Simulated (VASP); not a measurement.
Energy against volume of HgSe (zinc blende). Level of theory: optB88-vdW, VASP's PBE PAW potentials (set 64) (plane waves; VASP 6.6.1).

```json
[
 {"V (Å³/atom)": "28.768", "E (eV/atom)": "0.19988"},
 {"V (Å³/atom)": "29.686", "E (eV/atom)": "0.18632"},
 {"V (Å³/atom)": "30.604", "E (eV/atom)": "0.18204"},
 {"V (Å³/atom)": "31.522", "E (eV/atom)": "0.18552"},
 {"V (Å³/atom)": "32.440", "E (eV/atom)": "0.19545"}
]
```

Task: Fit a third-order Birch-Murnaghan equation of state.

Result: 
```
Item                                            Result
---------------------------------------  -------------
volume per atom                          30.62 Å³/atom
bulk modulus                                  44.8 GPa
pressure derivative of the bulk modulus           5.05
lattice constant a                             6.257 Å
```

Measured: bulk modulus 50.0 GPa (computed value off by -10.4 %), as given by Cormac Toher et al., Physical Review Materials (2017), arXiv:1611.05714; a 6.085 Å at 293 K (computed value off by +2.8 %), as given by Cardona et al., (2009), arXiv:0908.2634. The calculation is for a static lattice, while the measured bulk modulus, a hold thermal and zero-point effects, which are part of the difference.

The compound is HgSe in the zinc blende structure. It was relaxed first, which changed the volume by +9 %.
